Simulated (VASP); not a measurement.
# Cr2B3 (Pmmn) in VASP: further runs

Cr2B3 is run at these levels: PBEsol; tasks: single point.

All numbers are computed with VASP 6.6.1; they aren't measurements. Logs are shortened: lines on timing, memory, paths and dates and some standing lists are left out, and cuts for length are marked.

### Step 1. The cell of the first run

Symmetry: Pmmn, No. 59, orthorhombic system. The conventional cell has a = 2.894 Å, b = 2.929 Å, c = 20.043 Å, α = 90.00°, β = 90.00°, γ = 90.00°. Within 3.0 Å of Cr (site symmetry mm2) lie 6 B at 2.10 to 2.13 Å and 6 Cr at 2.78 to 2.93 Å. Cr (site symmetry mm2) has 7 B at 2.10 to 2.24 Å and 10 Cr at 2.67 to 2.93 Å within 3.0 Å. Within 3.0 Å of Cr (site symmetry mm2) lie 12 B at 2.23 to 2.33 Å and 8 Cr at 2.78 to 2.98 Å. Cr (site symmetry mm2) has 12 B at 2.23 to 2.33 Å and 8 Cr at 2.78 to 2.98 Å within 3.0 Å. Within 2.3 Å of B (site symmetry mm2) lie 3 B at 1.70 to 1.72 Å and 6 Cr at 2.23 to 2.25 Å. B (site symmetry mm2) has 3 B at 1.70 to 1.72 Å and 6 Cr at 2.23 to 2.25 Å within 2.3 Å. B (site symmetry mm2) has 2 B at 1.76 Å and 6 Cr at 2.13 to 2.33 Å within 2.4 Å. B (site symmetry mm2) has 2 B at 1.76 Å and 7 Cr at 2.13 to 2.33 Å within 2.4 Å.

### Step 2. Single point, PBEsol (the distance across one plane changed)

INCAR reads:

```
ALGO     = Fast           # electronic algorithm
EDIFF    = 1E-6           # SCF threshold, eV
ENCUT    = 520            # plane-wave cutoff, eV
GGA      = PS             # functional
ISIF     = 2              # what is computed and relaxed
ISMEAR   = 0              # smearing method
LASPH    = True           # aspherical terms in the spheres
LCHARG   = False          # write CHGCAR
LREAL    = Auto         
LWAVE    = False          # write WAVECAR
NBANDS   = 82             # bands
NELM     = 80             # most SCF steps
PREC     = Accurate       # precision mode
SIGMA    = 0.15           # smearing width, eV
```

KPOINTS reads:

```
k-points
0
Gamma
  13 13 3
```

POSCAR reads:

```
Cr2B3
1.0
   -2.8939120947      0.0000000000      0.0000000000
    0.0000000000      0.0000000000     -2.9288448590
    0.0000000000    -20.0425395013      0.0000000000
Cr B
8 12
Direct
    0.0000000000      0.2500000000      0.0423055156
    0.5000000000      0.2500000000      0.4924116387
    0.0000000000      0.7500000000      0.4078006074
    0.5000000000      0.7500000000      0.8579067304
    0.0000000000      0.2500000000      0.2897569560
    0.5000000000      0.2500000000      0.7398630790
    0.0000000000      0.7500000000      0.1603491670
    0.5000000000      0.7500000000      0.6104552901
    0.0000000000      0.2500000000      0.6538389691
    0.5000000000      0.2500000000      0.2037328461
    0.0000000000      0.7500000000      0.6964794000
    0.5000000000      0.7500000000      0.2463732770
    0.0000000000      0.2500000000      0.8308627485
    0.5000000000      0.2500000000      0.3807566254
    0.0000000000      0.7500000000      0.5194556206
    0.5000000000      0.7500000000      0.0693494976
    0.0000000000      0.2500000000      0.5680110195
    0.5000000000      0.2500000000      0.1179048964
    0.0000000000      0.7500000000      0.7823073496
    0.5000000000      0.7500000000      0.3322012266
```

Potentials or basis: VASP PAW PBE potentials, release 64 (Cr_pv, B).

On the command line:

```sh
$ cat potpaw_PBE.64/Cr_pv/POTCAR potpaw_PBE.64/B/POTCAR > POTCAR
$ mpirun -np 1 vasp_std > vasp.out
```

OUTCAR:

```text
EDIFF = 1E-6
   ENCUT = 520
   GGA = PS
   ISIF = 2
   ISMEAR = 0
   LASPH = True
   LREAL = Auto
   NELM = 80
   PREC = Accurate

 ion  position               nearest neighbor table
   1  0.000  0.250  0.042-  18 2.10  18 2.10  16 2.13  16 2.13  16 2.13  16 2.13   7 2.78   7 2.78

   2  0.500  0.250  0.492-  17 2.10  17 2.10  15 2.13  15 2.13  15 2.13  15 2.13  14 2.24   3 2.67
                             3 2.67   3 2.67   3 2.67   8 2.78   8 2.78
   3  0.000  0.750  0.408-  20 2.10  20 2.10  14 2.13  14 2.13  14 2.13  14 2.13  15 2.24   2 2.67
                             2 2.67   2 2.67   2 2.67   5 2.78   5 2.78
   4  0.500  0.750  0.858-  19 2.10  19 2.10  13 2.13  13 2.13  13 2.13  13 2.13   6 2.78   6 2.78

   5  0.000  0.250  0.290-  20 2.23  20 2.23  20 2.23  20 2.23  12 2.23  12 2.23  12 2.23  12 2.23
                            10 2.25  10 2.25  14 2.33  14 2.33   3 2.78   3 2.78   7 2.98   7 2.98
   6  0.500  0.250  0.740-  19 2.23  19 2.23  19 2.23  19 2.23  11 2.23  11 2.23  11 2.23  11 2.23
                             9 2.25   9 2.25  13 2.33  13 2.33   4 2.78   4 2.78   8 2.98   8 2.98
   7  0.000  0.750  0.160-  18 2.23  18 2.23  18 2.23  18 2.23  10 2.23  10 2.23  10 2.23  10 2.23
                            12 2.25  12 2.25  16 2.33  16 2.33   1 2.78   1 2.78   5 2.98   5 2.98
   8  0.500  0.750  0.610-  17 2.23  17 2.23  17 2.23  17 2.23   9 2.23   9 2.23   9 2.23   9 2.23
                            11 2.25  11 2.25  15 2.33  15 2.33   2 2.78   2 2.78   6 2.98   6 2.98
   9  0.000  0.250  0.654-  11 1.70  11 1.70  17 1.72   8 2.23   8 2.23   8 2.23   8 2.23   6 2.25
                             6 2.25
  10  0.500  0.250  0.204-  12 1.70  12 1.70  18 1.72   7 2.23   7 2.23   7 2.23   7 2.23   5 2.25
                             5 2.25
  11  0.000  0.750  0.696-   9 1.70   9 1.70  19 1.72   6 2.23   6 2.23   6 2.23   6 2.23   8 2.25
                             8 2.25
  12  0.500  0.750  0.246-  10 1.70  10 1.70  20 1.72   5 2.23   5 2.23   5 2.23   5 2.23   7 2.25
[... 9 lines left out ...]
  17  0.000  0.250  0.568-   9 1.72  15 1.76  15 1.76   2 2.10   2 2.10   8 2.23   8 2.23   8 2.23
                             8 2.23
  18  0.500  0.250  0.118-  10 1.72  16 1.76  16 1.76   1 2.10   1 2.10   7 2.23   7 2.23   7 2.23
                             7 2.23
  19  0.000  0.750  0.782-  11 1.72  13 1.76  13 1.76   4 2.10   4 2.10   6 2.23   6 2.23   6 2.23
                             6 2.23
  20  0.500  0.750  0.332-  12 1.72  14 1.76  14 1.76   3 2.10   3 2.10   5 2.23   5 2.23   5 2.23
                             5 2.23

  LATTYP: Found a simple orthorhombic cell.
 ALAT       =     2.8939120947
 B/A-ratio  =     1.0120711214
 C/A-ratio  =     6.9257596103

  Lattice vectors:

 A1 = (  -2.8939120947,   0.0000000000,   0.0000000000)
 A2 = (   0.0000000000,   0.0000000000,  -2.9288448590)
 A3 = (   0.0000000000, -20.0425395013,   0.0000000000)

Analysis of symmetry for initial positions (statically):
=====================================================================
 Subroutine PRICEL returns:
 Original cell was already a primitive cell.
[... 177 lines left out ...]
   IALGO  =     68    algorithm
   IMIX   =      4    mixing-type and parameters
     AMIX     =   0.40;   BMIX     =  1.00
     AMIX_MAG =   1.60;   BMIX_MAG =  1.00
  volume/ion in A,a.u.               =       8.49        57.32
  Fermi-wavevector in a.u.,A,eV,Ry     =   1.505063  2.844157 30.820113  2.265214
  Thomas-Fermi vector in A             =   2.615961
   LORBIT       =      0    0 simple, 1 ext, 2 COOP (PROOUT), +10 PAW based schemes
   GGA     = PS    functional components
   LHFCALC =     F    Hartree Fock is set to
   AEXX    =    0.0000 exact exchange contribution
   IVDW    =     0    specifies the selected vdW correction
   LEPSILON=     F    determine dielectric tensor
   LRPA    =     F    only Hartree local field effects (RPA)
 non-spin polarized calculation
 RMM-DIIS sequential band-by-band and
 Gauss-broadening in eV      SIGMA  =   0.15
  energy-cutoff  :      520.00
  volume of cell :      169.88
 maximum number of plane-waves:      4635
 NGX is ok and might be reduce to    24
   NGX = 11   NGY = 11   NGZ = 75

 number of electron     132.0000008 magnetization

 Free energy of the ion-electron system (eV)
  ---------------------------------------------------
  ext. energy  EPLUGINS =         0.00000000
  ---------------------------------------------------
  free energy    TOTEN  =      -172.99486624 eV

  energy without entropy =     -172.84300153  energy(sigma->0) =     -172.91893388

 E-fermi :   9.6715     XC(G=0): -12.9646

 val. band max:        9.6694229227   @ k =   0.0000   0.4615   0.3333
 cond. band min:       9.6725892555   @ k =   0.3077   0.4615   0.0000
 fundamental gap:      0.0031663328
 Fermi energy:         9.6714993405

 k-point     1 :       0.0000    0.0000    0.0000
  band No.  band energies     occupation
      1     -33.9307      2.00000
      2     -33.9305      2.00000
      3     -33.9231      2.00000
      4     -33.9191      2.00000
      5     -33.9164      2.00000
      6     -33.9164      2.00000
[... 1933 lines left out ...]
     77      10.7682      0.00000
     78      10.9547      0.00000

 [... further k-points ...]

 [bands above 78 left out]

------------------------ aborting loop because EDIFF is reached ----------------------------------------

  FORCE on cell =-STRESS in cart. coord.  units (eV):
  Direction    XX          YY          ZZ          XY          YZ          ZX
  --------------------------------------------------------------------------------------
  -------------------------------------------------------------------------------------
  Total       -2.8627318     -5.4138186     -3.0963721      0.0000000      0.0000000      0.0000000
  in kB      -26.9995666    -51.0598850    -29.2031217      0.0000000      0.0000000      0.0000000
  external PRESSURE =     -35.7541911 kB  Pullay stress =       0.0000000 kB

 VOLUME and BASIS-vectors are now :
 -----------------------------------------------------------------------------
  energy-cutoff  :      520.00
  volume of cell :      169.88
      direct lattice vectors                 reciprocal lattice vectors
    -2.893912095  0.000000000  0.000000000    -0.345552998  0.000000000  0.000000000
     0.000000000  0.000000000 -2.928844859     0.000000000  0.000000000 -0.341431536
     0.000000000-20.042539501  0.000000000     0.000000000 -0.049893877  0.000000000

 POSITION                                       TOTAL-FORCE (eV/Angst)
 -----------------------------------------------------------------------------------
      0.00000     -0.84791     -0.73221        -0.000000     -0.772700     -0.000000
     -1.44696     -9.86918     -0.73221        -0.000000      0.092670     -0.000000
      0.00000     -8.17336     -2.19663        -0.000000     -0.092670      0.000000
     -1.44696    -17.19463     -2.19663        -0.000000      0.772700      0.000000
      0.00000     -5.80747     -0.73221        -0.000000     -0.074859     -0.000000
     -1.44696    -14.82873     -0.73221         0.000000      0.073363     -0.000000
[... 12 lines left out ...]
      0.00000    -15.67943     -2.19663        -0.000000     -0.960296     -0.000000
     -1.44696     -6.65816     -2.19663        -0.000000      0.015382     -0.000000
 -----------------------------------------------------------------------------------
    total drift:                               -0.000000     -0.000033     -0.000000

  FREE ENERGIE OF THE ION-ELECTRON SYSTEM (eV)
  ---------------------------------------------------
  free  energy   TOTEN  =      -172.9948662351 eV

  energy  without entropy=     -172.8430015272  energy(sigma->0) =     -172.91893388
```

OSZICAR:

```text
N       E                     dE             d eps       ncg     rms          rms(c)
DAV:   1     0.175148603321E+04    0.17515E+04   -0.69080E+04 16376   0.184E+03
DAV:   2    -0.217924843811E+02   -0.17733E+04   -0.17130E+04 16120   0.567E+02
DAV:   3    -0.210374077917E+03   -0.18858E+03   -0.18246E+03 20008   0.184E+02
[... 18 lines left out ...]
RMM:  22    -0.172994867968E+03    0.29494E-04   -0.26757E-04 22301   0.370E-02    0.459E-02
RMM:  23    -0.172994865523E+03    0.24450E-05   -0.81095E-05 22145   0.235E-02    0.219E-02
RMM:  24    -0.172994867944E+03   -0.24210E-05   -0.31669E-05 18434   0.188E-02    0.197E-02
RMM:  25    -0.172994865465E+03    0.24790E-05   -0.14244E-05 17021   0.149E-02    0.388E-03
RMM:  26    -0.172994866235E+03   -0.77033E-06   -0.85315E-06 17261   0.599E-03
   1 F= -.17299487E+03 E0= -.17291893E+03  d E =-.151865E+00
```

stdout:

```text
POSCAR found type information on POSCAR CrB
 POSCAR found :  2 types and      20 ions
 scaLAPACK will be used
 -----------------------------------------------------------------------------
|                                                                             |
|                                                                             |
|     You enforced a specific xc type in the INCAR file but a different       |
|     I HOPE YOU KNOW WHAT YOU ARE DOING!                                     |
|                                                                             |
 -----------------------------------------------------------------------------

 LDA part: xc-table for (Slater+PW92), standard interpolation
 POSCAR, INCAR and KPOINTS ok, starting setup
 FFT: planning ... GRIDC
 FFT: planning ... GRID_SOFT
 FFT: planning ... GRID
 WAVECAR not read
 entering main loop
```

Wall time 1.8 h (1 thread of AMD EPYC 9755, shared host); peak memory 0.81 GiB.

Results:

```yaml
Free_energy: -172.9949 eV
Pressure: -3.6 GPa
Largest_force: 0.960 eV/Å
Band_gap_on_the_k_mesh: zero (bands 66 and 67 overlap by 1.00 eV)
```

Forces in eV/Å, atoms in the order of the input:
```
Cr   0.000 -0.773  0.000
Cr   0.000  0.093  0.000
Cr   0.000 -0.093  0.000
Cr   0.000  0.773  0.000
Cr   0.000 -0.075  0.000
Cr   0.000  0.073  0.000
Cr   0.000 -0.073  0.000
Cr   0.000  0.075  0.000
B    0.000 -0.038  0.000
B    0.000  0.020  0.000
B    0.000 -0.020  0.000
B    0.000  0.038  0.000
B    0.000 -0.602  0.000
B    0.000  0.005  0.000
B    0.000 -0.005  0.000
B    0.000  0.602  0.000
B    0.000 -0.015  0.000
B    0.000  0.960  0.000
B    0.000 -0.960  0.000
B    0.000  0.015  0.000
```

Levels at points of the mesh, in eV from the Fermi level:
| k point | band 63 | band 64 | band 65 | band 66 | band 67 | band 68 | band 69 | band 70 | band 71 | band 72 |
| --- | --- | --- | --- | --- | --- | --- | --- | --- | --- | --- |
| (0.00, 0.00, 0.00) | -0.38 | -0.38 | -0.32 | -0.30 | 0.00 | 0.12 | 0.43 | 0.43 | 0.50 | 0.56 |

Caveat: the cell differs from its parent crystal (the distance across one plane changed); the cell stands under tension; the PAW data sets were made with another functional, which shifts forces and pressure a little; the run has no spin polarisation.

### Step 3. Single point, PBEsol (the distance across one plane changed)

INCAR reads:

```
SYSTEM = Cr2B3
  PREC = Accurate
  ENCUT = 520
  EDIFF = 1E-7
  ISMEAR = 0
  SIGMA = 0.15
  LREAL = Auto
  LASPH = .TRUE.
  NELM = 80
  ALGO = Fast
  ISIF = 2
  LWAVE = .FALSE.
  LCHARG = .FALSE.
  GGA = PS
  NBANDS = 82
```

KPOINTS reads:

```
regular mesh
0
G
  13 13 3
  0 0 0
```

POSCAR reads:

```
Cr2B3
1.0
   -2.8939120947      0.0000000000      0.0000000000
    0.0000000000      0.0000000000     -2.9288448590
    0.0000000000    -22.5425395013      0.0000000000
Cr B
8 12
Direct
    0.0000000000      0.2500000000      0.0376137732
    0.5000000000      0.2500000000      0.4378024809
    0.0000000000      0.7500000000      0.3625749345
    0.5000000000      0.7500000000      0.7627636421
    0.0000000000      0.2500000000      0.2576224935
    0.5000000000      0.2500000000      0.6578112012
    0.0000000000      0.7500000000      0.1425662142
    0.5000000000      0.7500000000      0.5427549218
    0.0000000000      0.2500000000      0.5813272886
    0.5000000000      0.2500000000      0.1811385809
    0.0000000000      0.7500000000      0.6192388344
    0.5000000000      0.7500000000      0.2190501268
    0.0000000000      0.2500000000      0.7387188766
    0.5000000000      0.2500000000      0.3385301689
    0.0000000000      0.7500000000      0.4618472464
    0.5000000000      0.7500000000      0.0616585387
    0.0000000000      0.2500000000      0.5050177818
    0.5000000000      0.2500000000      0.1048290741
    0.0000000000      0.7500000000      0.6955483412
    0.5000000000      0.7500000000      0.2953596335
```

Potentials or basis: VASP PAW PBE potentials, release 64 (Cr_pv, B).

On the command line:

```sh
$ cat potpaw_PBE.64/Cr_pv/POTCAR potpaw_PBE.64/B/POTCAR > POTCAR
$ mpirun -np 1 vasp_std > vasp.out
```

Run time: 1.7 h. Hardware: 1 thread of Oxide Virtual Turin-like, shared host; peak memory 0.9 GiB.

It converged, with:

```
Free energy            : -172.4605 eV
Pressure               : -2.6 GPa
Largest force          : 1.650 eV/Å
Band gap on the k mesh : zero (bands 66 and 67 overlap by 1.00 eV)
```

Forces in eV/Å, atoms in the order of the input:
```
Cr   0.000 -1.650  0.000
Cr   0.000  0.095  0.000
Cr   0.000 -0.095  0.000
Cr   0.000  1.650  0.000
Cr   0.000 -0.067  0.000
Cr   0.000  0.077  0.000
Cr   0.000 -0.077  0.000
Cr   0.000  0.067  0.000
B    0.000 -0.038  0.000
B    0.000  0.028  0.000
B    0.000 -0.028  0.000
B    0.000  0.038  0.000
B    0.000 -0.775  0.000
B    0.000  0.006  0.000
B    0.000 -0.006  0.000
B    0.000  0.775  0.000
B    0.000 -0.018  0.000
B    0.000  0.986  0.000
B    0.000 -0.986  0.000
B    0.000  0.018  0.000
```

Stress tensor (GPa, compression positive):
```
-2.64  0.00  0.00
 0.00 -2.78  0.00
 0.00  0.00 -2.46
```

Levels at points of the mesh, in eV from the Fermi level:
```csv
k point,band 65,band 66,band 67,band 68,band 69,band 70
"(0.00, 0.00, 0.00)",-0.32,-0.30,-0.23,0.00,0.12,0.43
```

Caveat: the cell differs from its parent crystal (the distance across one plane changed); the PAW data sets were made with another functional, which shifts forces and pressure a little; the run has no spin polarisation.
